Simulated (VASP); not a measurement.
# NaNiO2 (C2/m) in VASP: notebook, part 2 of 2

VASP 6.6.1.

## 3. Single point, LDA+U, collinear spin, antiferromagnetic start

This run uses another cell than the first one, of 9.34 Å³/atom, 0.994 times its volume.

File INCAR:

```
SYSTEM = NaNiO2
  ALGO = Normal
  EDIFF = 1E-7
  ENCUT = 520
  GGA = CA
  ISIF = 2
  ISMEAR = 0
  ISPIN = 2
  LASPH = .True.
  LCHARG = .True.
  LDAU = .True.
  LDAUJ = 0 0 0
  LDAUL = -1 2 -1
  LDAUPRINT = 1
  LDAUTYPE = 2
  LDAUU = 0 3.1 0
  LELF = .True.
  LMAXMIX = 4
  LORBIT = 11
  LREAL = .False.
  LVHAR = .True.
  LWAVE = .False.
  MAGMOM = 0 0 2 -2 0 0 0 0
  NBANDS = 43
  NELM = 150
  PREC = Accurate
  SIGMA = 0.02
```

File KPOINTS:

```
k-points
0
Gamma
  8 8 4
  0 0 0
```

File POSCAR:

```
NaNiO2
1.0
    5.2533613007      0.0000000000      0.0019323305
    5.2533613007      2.7961192089      0.0019323305
   -1.9311204930      0.0000000000      5.0854932585
Na Ni O
2 2 4
Direct
    0.5000000000      0.0000000000      0.5000000000
    0.5000000000      0.5000000000      0.5000000000
    0.0000000000      0.0000000000      0.0000000000
    0.0000000000      0.5000000000      0.0000000000
    0.2849266133      0.0000000000      0.8033086798
    0.7150733867      0.0000000000      0.1966913202
    0.2849266133      0.5000000000      0.8033086798
    0.7150733867      0.5000000000      0.1966913202
```

Potentials or basis: VASP PAW LDA potentials, release 64 (Na_pv, Ni, O).

On the command line:

```
$ cat potpaw_LDA.64/Na_pv/POTCAR potpaw_LDA.64/Ni/POTCAR potpaw_LDA.64/O/POTCAR > POTCAR
$ mpirun -np 1 vasp_std > vasp.out
```

It took 9.9 min on 1 thread of Intel Xeon 6975P-C (Granite Rapids), shared host; peak memory 0.51 GiB.

Results (log left out):

| Item | Value |
| --- | --- |
| Free energy | -45.5992 eV |
| Pressure | -2.8 GPa |
| Largest force | 0.231 eV/Å |
| Band gap on the k mesh | 0.51 eV |
| Net moment | 0.00 μB per cell |
| Site moments | Na +0.01, -0.01; Ni +0.76, -0.76; O +0.10, -0.10 μB |
| Valence electrons inside the program's atomic spheres | Na 6.10; Ni 9.43; O 4.97 |

Forces on the atoms (eV/Å):
```
Na   0.000  0.000  0.000
Na   0.000  0.000  0.000
Ni   0.000  0.000  0.000
Ni   0.000  0.000  0.000
O    0.034  0.000  0.229
O   -0.034  0.000 -0.229
O    0.034  0.000  0.229
O   -0.034  0.000 -0.229
```

Stress tensor (GPa, compression positive):
```
-2.97  0.00 -0.28
 0.00 -3.52  0.00
-0.28  0.00 -1.88
```

Levels at points of the mesh, in eV from the valence-band top:
Spin up:
```tsv
k point	band 25	band 26	band 27	band 28	band 29	band 30	band 31	band 32	band 33	band 34
(0.00, 0.00, 0.00)	-1.84	-1.80	-1.76	-1.46	-0.04	1.50	1.65	1.93	4.42	7.83
(0.50, 0.00, 0.00)	-2.60	-2.26	-2.03	-1.81	-0.07	0.88	1.45	1.69	9.27	9.32
(0.00, 0.50, 0.00)	-2.36	-2.25	-1.21	-1.05	-0.84	1.02	1.23	1.52	8.75	8.79
(0.50, 0.50, 0.00)	-2.00	-1.77	-1.51	-1.09	-0.60	1.25	1.48	1.92	6.39	6.42
(0.00, 0.00, 0.50)	-1.98	-1.83	-1.59	-1.54	-0.17	1.52	1.64	1.96	6.32	7.09
(0.50, 0.00, 0.50)	-2.39	-2.26	-2.12	-1.90	0.00	1.05	1.56	1.71	7.72	7.74
(0.00, 0.50, 0.50)	-2.39	-2.26	-1.21	-1.08	-0.58	0.86	1.37	1.41	8.44	8.45
(0.50, 0.50, 0.50)	-1.97	-1.76	-1.52	-1.06	-1.05	0.99	1.45	1.89	6.88	6.95
```
Spin down:
```
           k point  band 25  band 26  band 27  band 28  band 29  band 30  band 31  band 32  band 33  band 34
(0.00, 0.00, 0.00)    -1.84    -1.80    -1.76    -1.46    -0.04     1.50     1.65     1.93     4.42     7.83
(0.50, 0.00, 0.00)    -2.60    -2.26    -2.03    -1.81    -0.07     0.88     1.45     1.69     9.27     9.32
(0.00, 0.50, 0.00)    -2.36    -2.25    -1.21    -1.05    -0.84     1.02     1.23     1.52     8.75     8.79
(0.50, 0.50, 0.00)    -2.00    -1.77    -1.51    -1.09    -0.60     1.25     1.48     1.92     6.39     6.42
(0.00, 0.00, 0.50)    -1.98    -1.83    -1.59    -1.54    -0.17     1.52     1.64     1.96     6.32     7.09
(0.50, 0.00, 0.50)    -2.39    -2.26    -2.12    -1.90     0.00     1.05     1.56     1.71     7.72     7.74
(0.00, 0.50, 0.50)    -2.39    -2.26    -1.21    -1.08    -0.58     0.86     1.37     1.41     8.44     8.45
(0.50, 0.50, 0.50)    -1.97    -1.76    -1.52    -1.06    -1.05     0.99     1.45     1.89     6.88     6.95
```

Eigenvalues of the final occupation matrices:
| site | spin | trace | eigenvalues |
| --- | --- | --- | --- |
| site 3 d | 1 | 4.55 | 0.58 0.97 0.98 0.99 1.03 |
| site 3 d | 2 | 3.79 | 0.36 0.50 0.97 0.98 0.98 |
| site 4 d | 1 | 3.79 | 0.36 0.50 0.97 0.98 0.98 |
| site 4 d | 2 | 4.55 | 0.58 0.97 0.98 0.99 1.03 |

A k mesh can miss the band edges. The state reached can hang on the start; a lower one may exist.

## 4. Relaxation of cell and atoms, LDA+U, collinear spin, antiferromagnetic start

This run uses another cell than the first one, of 9.72 Å³/atom, 1.035 times its volume.

File INCAR:

```
SYSTEM = NaNiO2
PREC = Accurate
ENCUT = 600
EDIFF = 1E-6
ISMEAR = 0
SIGMA = 0.02
LREAL = .False.
LASPH = .True.
NELM = 150
ALGO = Normal
ISIF = 3
LWAVE = .False.
LCHARG = .False.
ISPIN = 2
MAGMOM = 0 0 2 -2 0 0 0 0
LORBIT = 11
LMAXMIX = 4
LDAU = .True.
LDAUTYPE = 2
LDAUL = -1 2 -1
LDAUU = 0 3.1 0
LDAUJ = 0 0 0
LDAUPRINT = 1
IBRION = 2
NSW = 80
EDIFFG = -0.005
KPAR = 4
```

File KPOINTS:

```
Automatic mesh
0
Gamma
  8 8 4
  0 0 0
```

File POSCAR:

```
NaNiO2
1.0
    5.3253680744      0.0000000000      0.0000000000
    5.3253680744      2.8254614590      0.0000000000
   -1.9594916231      0.0000000000      5.1699440833
Na Ni O
2 2 4
Direct
    0.5000000000      0.0000000000      0.5000000000
    0.5000000000      0.5000000000      0.5000000000
    0.0000000000      0.0000000000      0.0000000000
    0.0000000000      0.5000000000      0.0000000000
    0.2852875300      0.0000000000      0.8028265700
    0.7147124700      0.0000000000      0.1971734300
    0.2852875300      0.5000000000      0.8028265700
    0.7147124700      0.5000000000      0.1971734300
```

On the command line:

```
$ cat potpaw_LDA.64/Na_pv/POTCAR potpaw_LDA.64/Ni/POTCAR potpaw_LDA.64/O/POTCAR > POTCAR
$ mpirun -np 4 vasp_std > vasp.out
```

Wall time 39 min (4 MPI ranks of Intel Xeon Platinum 8259CL at 2.50GHz (Skylake/Cascade Lake), shared host); peak memory 0.61 GiB.

The run converged. Its results:

- Free energy: -45.6326 eV
- Relaxed volume: 9.19 Å³/atom
- Relaxed cell: a = 5.205 Å, b = 5.900 Å, c = 5.427 Å, α = 107.97°, β = 110.48°, γ = 28.10°
- Space group after relaxing (to 0.05 Å): C2/m (No. 12)
- Energy gained by relaxing: 16.9 meV/atom
- Ionic steps: 19
- Pressure after relaxing: 0.0 GPa
- Band gap on the k mesh: 0.50 eV
- Net moment: 0.00 μB per cell
- Site moments: Na +0.01, -0.01; Ni +0.76, -0.76; O +0.10, -0.10 μB
- Valence electrons inside the program's atomic spheres: Na 6.10; Ni 9.49; O 4.98

Forces in eV/Å, atoms in the order of the input:
```
Na   0.000  0.000  0.000
Na   0.000  0.000  0.000
Ni   0.000  0.000  0.000
Ni   0.000  0.000  0.000
O    0.000  0.000  0.003
O    0.000  0.000 -0.003
O    0.000  0.000  0.003
O    0.000  0.000 -0.003
```

Step by step:
```csv
step,energy change (eV),largest force (eV/Å),pressure (GPa),volume (Å³)
1,0.0000,0.5605,-9.11,77.79
2,-0.0513,0.7538,7.29,71.73
3,-0.1269,0.1484,-0.57,74.25
4,-0.1269,0.1625,-0.44,74.18
5,-0.1341,0.0617,-0.05,73.72
6,-0.1351,0.0203,0.24,73.42
7,-0.1351,0.0196,0.24,73.47
8,-0.1351,0.0200,0.11,73.48
9,-0.1353,0.0165,0.01,73.56
10,-0.1354,0.0160,-0.08,73.60
11,-0.1354,0.0157,-0.23,73.61
12,-0.1354,0.0162,-0.13,73.60
13,-0.1354,0.0121,0.04,73.56
14,-0.1354,0.0111,-0.05,73.56
15,-0.1354,0.0117,-0.03,73.56
16,-0.1355,0.0055,0.04,73.53
17,-0.1355,0.0041,0.09,73.52
18,-0.1355,0.0060,-0.09,73.54
19,-0.1355,0.0027,0.02,73.53
```

Final structure:
```xyz
8
Lattice="5.2048 0.0000 0.0085 5.2048 2.7786 0.0085 -1.9069 0.0000 5.0813" Properties=species:S:1:pos:R:3 pbc="T T T"
Na    1.6490    0.0000    2.5449
Na    4.2514    1.3893    2.5491
Ni    0.0000    0.0000    0.0000
Ni    2.6024    1.3893    0.0042
O    -0.0529    0.0000    4.0922
O     3.3508    0.0000    0.9976
O     2.5495    1.3893    4.0964
O     5.9532    1.3893    1.0018
```

Levels at points of the mesh, in eV from the valence-band top:
Spin up:
| k point | band 27 | band 28 | band 29 | band 30 | band 31 | band 32 |
| --- | --- | --- | --- | --- | --- | --- |
| (0.00, 0.00, 0.00) | -1.83 | -1.56 | -0.05 | 1.50 | 1.68 | 1.92 |
| (0.50, 0.00, 0.00) | -2.07 | -1.89 | -0.07 | 0.88 | 1.44 | 1.71 |
| (0.00, 0.50, 0.00) | -1.27 | -1.11 | -0.85 | 1.02 | 1.24 | 1.51 |
| (0.50, 0.50, 0.00) | -1.57 | -1.15 | -0.63 | 1.25 | 1.48 | 1.90 |
| (0.00, 0.00, 0.50) | -1.67 | -1.57 | -0.17 | 1.52 | 1.66 | 1.95 |
| (0.50, 0.00, 0.50) | -2.16 | -1.98 | 0.00 | 1.05 | 1.55 | 1.73 |
| (0.00, 0.50, 0.50) | -1.27 | -1.14 | -0.58 | 0.85 | 1.36 | 1.41 |
| (0.50, 0.50, 0.50) | -1.55 | -1.10 | -1.10 | 0.98 | 1.45 | 1.88 |
Spin down:
```csv
k point,band 26,band 27,band 28,band 29,band 30,band 31,band 32,band 33
"(0.00, 0.00, 0.00)",-1.84,-1.83,-1.56,-0.05,1.50,1.68,1.92,4.42
"(0.50, 0.00, 0.00)",-2.33,-2.07,-1.89,-0.07,0.88,1.44,1.71,9.26
"(0.00, 0.50, 0.00)",-2.31,-1.27,-1.11,-0.85,1.02,1.24,1.51,8.68
"(0.50, 0.50, 0.00)",-1.83,-1.57,-1.15,-0.63,1.25,1.48,1.90,6.35
"(0.00, 0.00, 0.50)",-1.90,-1.67,-1.57,-0.17,1.52,1.66,1.95,6.26
"(0.50, 0.00, 0.50)",-2.32,-2.16,-1.98,0.00,1.05,1.55,1.73,7.69
"(0.00, 0.50, 0.50)",-2.32,-1.27,-1.14,-0.58,0.85,1.36,1.41,8.37
"(0.50, 0.50, 0.50)",-1.81,-1.55,-1.10,-1.10,0.98,1.45,1.88,6.83
```

Eigenvalues of the final occupation matrices:
```tsv
site	spin	trace	eigenvalues
site 3 d	1	4.56	0.58 0.97 0.98 0.99 1.03
site 3 d	2	3.81	0.37 0.51 0.97 0.98 0.98
site 4 d	1	3.81	0.37 0.51 0.97 0.98 0.98
site 4 d	2	4.56	0.58 0.97 0.98 0.99 1.03
```

A k mesh can miss the band edges. The state reached can hang on the start; a lower one may exist.

## 5. The runs side by side

```tsv
task	spin	U	cell	cutoff (eV)	gap on the mesh (eV)	pressure (GPa)	moment (μB)	largest force (eV/Å)
single point	collinear, ferromagnetic start	Ni d U = 6.2 eV	a = 5.250, b = 5.951, c = 5.464 Å, angles 108.3, 110.8, 28.1°, 8 atoms	520	0.59	-6.5	2.00	0.54
single point	collinear, antiferromagnetic start	Ni d U = 3.1 eV	a = 5.253, b = 5.951, c = 5.440 Å, angles 108.2, 110.8, 28.0°, 8 atoms	520	0.51	-2.8	0.00	0.23
relaxation of cell and atoms	collinear, antiferromagnetic start	Ni d U = 3.1 eV	relaxed from a = 5.325, b = 6.028, c = 5.529 Å, angles 108.2, 110.8, 27.9°, 8 atoms	600	0.50	0.0	0.00	-
```

Alike in all rows: level LDA+U; potentials or basis VASP PAW LDA potentials, release 64 (Na_pv, Ni, O); k mesh 8 × 8 × 4; smearing gaussian 0.02 eV.

Absolute energies hang on the potentials; compare differences alone.
